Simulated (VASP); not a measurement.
# HfO2 (Fm-3m) in VASP: further runs, part 3 of 3

VASP 6.6.1.

## (4) G0W0 quasiparticle levels, PBE

The input, POSCAR:

```
HfO2
1.0
    0.0000000000      2.5575000000      2.5575000000
    2.5575000000      0.0000000000      2.5575000000
    2.5575000000      2.5575000000      0.0000000000
Hf O
1 2
Direct
    0.0000000000      0.0000000000      0.0000000000
    0.7500000000      0.7500000000      0.7500000000
    0.2500000000      0.2500000000      0.2500000000
```

The input, INCAR.step1:

```
SYSTEM = HfO2
PREC = Accurate ; ENCUT = 450
EDIFF = 1E-8 ; ISMEAR = 0
SIGMA = 0.01 ; LREAL = .FALSE.
LASPH = .TRUE. ; NELM = 100
ALGO = Normal ; LWAVE = .TRUE.
LCHARG = .FALSE. ; GGA = PE
```

The input, INCAR.step2:

```
SYSTEM = HfO2
PREC = Accurate ; ENCUT = 450
EDIFF = 1E-8 ; ISMEAR = 0
SIGMA = 0.01 ; LREAL = .FALSE.
LASPH = .TRUE. ; NELM = 1
ALGO = Exact ; LWAVE = .TRUE.
LCHARG = .FALSE. ; GGA = PE
NBANDS = 52 ; LOPTICS = .TRUE.
ISTART = 1
```

The input, INCAR.step3:

```
SYSTEM = HfO2
PREC = Accurate ; ENCUT = 450
EDIFF = 1E-8 ; ISMEAR = 0
SIGMA = 0.01 ; LREAL = .FALSE.
LASPH = .TRUE. ; ALGO = EVGW0
LWAVE = .FALSE. ; LCHARG = .FALSE.
GGA = PE ; NELMGW = 1
NBANDS = 52 ; ENCUTGW = 150
NOMEGA = 48 ; PRECFOCK = Fast
ISTART = 1 ; NBANDSGW = 20
```

The input, KPOINTS:

```
Automatic mesh
0
G
  5 5 5
  0 0 0
```

Potentials or basis: VASP PAW PBE potentials, release 64 (Hf_sv_GW, O_GW).

Launch:

```
$ cat potpaw_PBE.64/Hf_sv_GW/POTCAR potpaw_PBE.64/O_GW/POTCAR > POTCAR
$ cp INCAR.step1 INCAR
$ mpirun -np 1 vasp_std > vasp.out
$ cp INCAR.step2 INCAR
$ mpirun -np 1 vasp_std > vasp.out
$ cp INCAR.step3 INCAR
$ mpirun -np 1 vasp_std > vasp.out
```

OUTCAR:

```text
SYSTEM = HfO2
   PREC = Accurate
   ENCUT = 450
   EDIFF = 1E-8
   ISMEAR = 0
   LREAL = .FALSE.
   LASPH = .TRUE.
   GGA = PE
   NELMGW = 1
   ENCUTGW = 150
   PRECFOCK = Fast
   ISTART = 1

 Found     10 irreducible k-points:

 Following reciprocal coordinates:
            Coordinates               Weight
  0.000000  0.000000  0.000000      1.000000
  0.200000  0.000000  0.000000      8.000000
  0.400000  0.000000  0.000000      8.000000
  0.200000  0.200000  0.000000      6.000000
  0.400000  0.200000  0.000000     24.000000
 -0.400000  0.200000  0.000000     24.000000
   k-points           NKPTS =     10   k-points in BZ     NKDIM =    125   number of bands    NBANDS=     52
[... 55 lines left out ...]
   LRPA    =     F    only Hartree local field effects (RPA)
   LRPAFORCE           =     F    calculate RPA forces
   ENCUTGW             = 150.0    cutoff for response function in eV
   ENCUTGWSOFT         = 120.0    soft cutoff for Coulomb kernel in GW response function in eV
   ENCUTLF             =  -1.0    cutoff for local field effects
   NELMGW              =     1    number of iterations in solving QP/BSE equation
   NELMHF              =     1    number of iterations in the inner HF iteration
   NKREDLFX            =     1    NKREDLFY  =   1   NKREDLFZ  =   1
 non-spin polarized calculation
 Gauss-broadening in eV      SIGMA  =   0.01
  energy-cutoff  :      450.00
  volume of cell :       33.46
 maximum number of plane-waves:       739
 NGX is ok and might be reduce to    28
  NGX = 16; NGY = 16; NGZ = 16
   NGX = 13   NGY = 13   NGZ = 13
 maximum number of plane-waves:       150

 QP shifts <psi_nk| G(iteration)W_0 |psi_nk>: iteration 1
 for sc-GW calculations column KS-energies equals QP-energies in previous step
 and V_xc(KS)=  KS-energies - (<T + V_ion + V_H > + <T+V_H+V_ion>^1  + <V_x>^1)

 k-point   1 :       0.0000    0.0000    0.0000
  band No.  KS-energies  QP-energies   sigma(KS)   V_xc(KS)     V^pw_x(r,r')   Z            occupation Imag(sigma)

      1     -54.6410     -55.5514     -22.1412     -20.6351     -35.0532       0.6045       2.0000       2.1215
      2     -23.0921     -25.0797     -21.9095     -19.3261     -28.0172       0.7694       2.0000       0.6701
      3     -23.0921     -25.0797     -21.9095     -19.3261     -28.0172       0.7694       2.0000       0.6701
      4     -23.0921     -25.0797     -21.9095     -19.3261     -28.0172       0.7694       2.0000       0.6701
      5     -11.9167     -13.4824     -20.7758     -18.5129     -30.3063       0.6919       2.0000       1.6239
      6      -8.9815     -10.6222     -22.9254     -20.6681     -31.9935       0.7268       2.0000       1.3941
[... 132 lines left out ...]
     19      19.2815      20.3443     -12.7723     -14.0866      -7.9380       0.8087       0.0000      -0.5106
     20      23.3623      24.7084     -10.7297     -12.3692      -5.5019       0.8210       0.0000      -0.7117

 [... further k-points ...]
```

OUTCAR.step2:

```text
SYSTEM = HfO2
   PREC = Accurate
   ENCUT = 450
   EDIFF = 1E-8
[... 611 lines left out ...]
  --------------------------------------------------------------------------------------------------------------
     0.00000     5.35612     5.35612     5.35612    -0.00000     0.00000     0.00000
     1.41176     5.50103     5.50103     5.50103    -0.00000     0.00000     0.00000
     2.82351     6.05558     6.05558     6.05558     0.00000     0.00000     0.00000
     4.23527     8.37457     8.37457     8.37457     0.00000     0.00000     0.00000
     5.64702     6.75351     6.75351     6.75351     0.00000     0.00000    -0.00000
     7.05878     7.52230     7.52230     7.52230     0.00000     0.00000     0.00000
[... 92 lines left out ...]
   138.35207     0.95363     0.95363     0.95363     0.00000    -0.00000     0.00000
   139.76383     0.95462     0.95462     0.95462     0.00000    -0.00000     0.00000
```

Run time: 2.9 min. Hardware: 1 thread of AMD EPYC 9R45 (Zen 5), shared host; peak memory 0.25 GiB.

These settings aren't checked as converged: the numbers below hold their error.

What came out:

* Band gap on the k mesh, mean-field level: 4.00 eV, indirect (least direct gap 4.32 eV)
* Quasiparticle gap: 5.49 eV
* Least direct quasiparticle gap: 5.81 eV

Caveat: the k mesh is coarse (spacing up to 0.43 Å⁻¹), so the values aren't converged; the cutoff is under 1.25 times the usual one of these potentials, so pressure, stress and relaxed cells hold a basis-set (Pulay) error; bands, screening cutoff and mesh are small and nothing is extrapolated, so the quasiparticle values aren't converged; spin-orbit coupling is left out, which moves the levels of the heavy elements; an odd mesh through Γ misses points on the zone boundary, where band edges often lie.

## (5) Dielectric tensor, PBE

The input, INCAR:

```
ALGO = Normal ; EDIFF = 1E-8
ENCUT = 800 ; GGA = PE
ISIF = 2 ; ISMEAR = 0
LASPH = T ; LCHARG = F
LEPSILON = T ; LREAL = F
LWAVE = F ; NELM = 100
PREC = Accurate ; SIGMA = 0.01
```

The input, KPOINTS:

```
k-points
0
Gamma
  11 11 11
```

POSCAR is that of step 4.

Potentials or basis: VASP PAW PBE potentials, release 64 (Hf_pv, O).

Launch:

```
$ cat potpaw_PBE.64/Hf_pv/POTCAR potpaw_PBE.64/O/POTCAR > POTCAR
$ mpirun -np 1 vasp_std > vasp.out
```

OUTCAR:

```text
EDIFF = 1E-8
   ENCUT = 800
   GGA = PE
   ISIF = 2
   ISMEAR = 0
   LASPH = T
   LEPSILON = T
   LREAL = F
   NELM = 100
   PREC = Accurate

 ion  position               nearest neighbor table
   1  0.000  0.000  0.000-   2 2.21   2 2.21   2 2.21   2 2.21   3 2.21   3 2.21   3 2.21   3 2.21

   2  0.750  0.750  0.750-   1 2.21   1 2.21   1 2.21   1 2.21
   3  0.250  0.250  0.250-   1 2.21   1 2.21   1 2.21   1 2.21

  LATTYP: Found a face centered cubic cell.
 ALAT       =     5.1150000000

  Lattice vectors:

 A1 = (   0.0000000000,   2.5575000000,   2.5575000000)
 A2 = (   2.5575000000,   0.0000000000,   2.5575000000)
 A3 = (   2.5575000000,   2.5575000000,   0.0000000000)

[... 686 lines left out ...]
     0.00000 -0.00000 -0.00013

 MACROSCOPIC STATIC DIELECTRIC TENSOR (including local field effects in DFT)
 ------------------------------------------------------
           5.267728    -0.000000     0.000000
          -0.000000     5.267728    -0.000000
          -0.000000    -0.000000     5.267728
 ------------------------------------------------------

 PIEZOELECTRIC TENSOR (including local field effects)  for field in x, y, z        (e  Angst)
          XX          YY          ZZ          XY          YZ          ZX
  --------------------------------------------------------------------------------
  x     0.00000     0.00000     0.00000     0.00000     0.00000     0.00000
  y     0.00000     0.00000     0.00000     0.00000     0.00000     0.00000
  z     0.00000     0.00000     0.00000     0.00000     0.00000     0.00000

 PIEZOELECTRIC TENSOR (including local field effects)  for field in x, y, z        (C/m^2)
          XX          YY          ZZ          XY          YZ          ZX
  --------------------------------------------------------------------------------
  x     0.00000     0.00000     0.00000     0.00000     0.00000     0.00000
  y     0.00000     0.00000     0.00000     0.00000     0.00000     0.00000
  z     0.00000     0.00000     0.00000     0.00000     0.00000     0.00000

 BORN EFFECTIVE CHARGES (including local field effects) (in |e|, cummulative output)
 ---------------------------------------------------------------------------------
 ion    1
    1     5.50785     0.00000     0.00000
    2     0.00000     5.50785     0.00000
    3     0.00000     0.00000     5.50785
 ion    2
    1    -2.75392     0.00000     0.00000
    2     0.00000    -2.75392     0.00000
    3     0.00000     0.00000    -2.75392
 ion    3
    1    -2.75392     0.00000     0.00000
    2     0.00000    -2.75392     0.00000
    3     0.00000     0.00000    -2.75392
```

OSZICAR:

```text
N       E                     dE             d eps       ncg     rms          rms(c)
DAV:   1     0.128810614273E+03    0.12881E+03   -0.16519E+04  1680   0.204E+03
[... 13 lines left out ...]
RMM:   6    -0.422418754208E+00   -0.17299E-02   -0.25444E-05  6552   0.481E-02    0.210E-02
RMM:   7    -0.422728558240E+00   -0.30980E-03   -0.35116E-06  6479   0.152E-02    0.581E-03
RMM:   8    -0.422790569486E+00   -0.62011E-04   -0.35022E-07  6503   0.474E-03    0.631E-04
RMM:   9    -0.422810101202E+00   -0.19532E-04   -0.43500E-08  6410   0.158E-03    0.246E-04
RMM:  10    -0.422808098225E+00    0.20030E-05    0.17930E-08  6374   0.372E-04    0.742E-05
RMM:  11    -0.422808748161E+00   -0.64994E-06    0.54438E-08  5658   0.198E-04    0.487E-05
RMM:  12    -0.422808473311E+00    0.27485E-06   -0.69343E-08  3309   0.683E-05    0.952E-06
```

Wall time 5 min (1 thread of Intel Xeon 6975P-C (Granite Rapids), shared host); peak memory 0.51 GiB.

What came out:

```yaml
Band_gap_on_the_k_mesh: 3.80 eV, indirect (least direct gap 3.88 eV)
Electronic_dielectric_tensor_diagonal: 5.27
Born_charges_mean_of_the_diagonal: Hf +5.51; O -2.75 e
```

Levels at points of the mesh, in eV from the valence-band top:
```csv
k point,band 8,band 9,band 10,band 11,band 12,band 13,band 14,band 15
"(0.00, 0.00, 0.00)",-5.15,-0.56,-0.56,-0.56,3.85,3.85,5.66,10.12
```

Electronic dielectric tensor:
```
5.27 0.00 0.00
0.00 5.27 0.00
0.00 0.00 5.27
```

Born effective charge tensors (e):
atom 1, Hf
```
5.51 0.00 0.00
0.00 5.51 0.00
0.00 0.00 5.51
```
atom 2, O
```
-2.75  0.00  0.00
 0.00 -2.75  0.00
 0.00  0.00 -2.75
```
atom 3, O
```
-2.75  0.00  0.00
 0.00 -2.75  0.00
 0.00  0.00 -2.75
```

Caveat: spin-orbit coupling is left out, which moves the levels of the heavy elements; an odd mesh through Γ misses points on the zone boundary, where band edges often lie.

## (6) The reference run

An earlier run on the cell as given: functional PBE; potentials or basis VASP PAW PBE potentials, release 64 (Hf_pv, O); cutoff 520 eV; k mesh 9 × 9 × 9; occupations fermi-dirac, width 0.05 eV; no spin polarisation.

- Pressure: -6.0 GPa
- Band gap on the k mesh: 3.84 eV, indirect (least direct gap 3.95 eV)
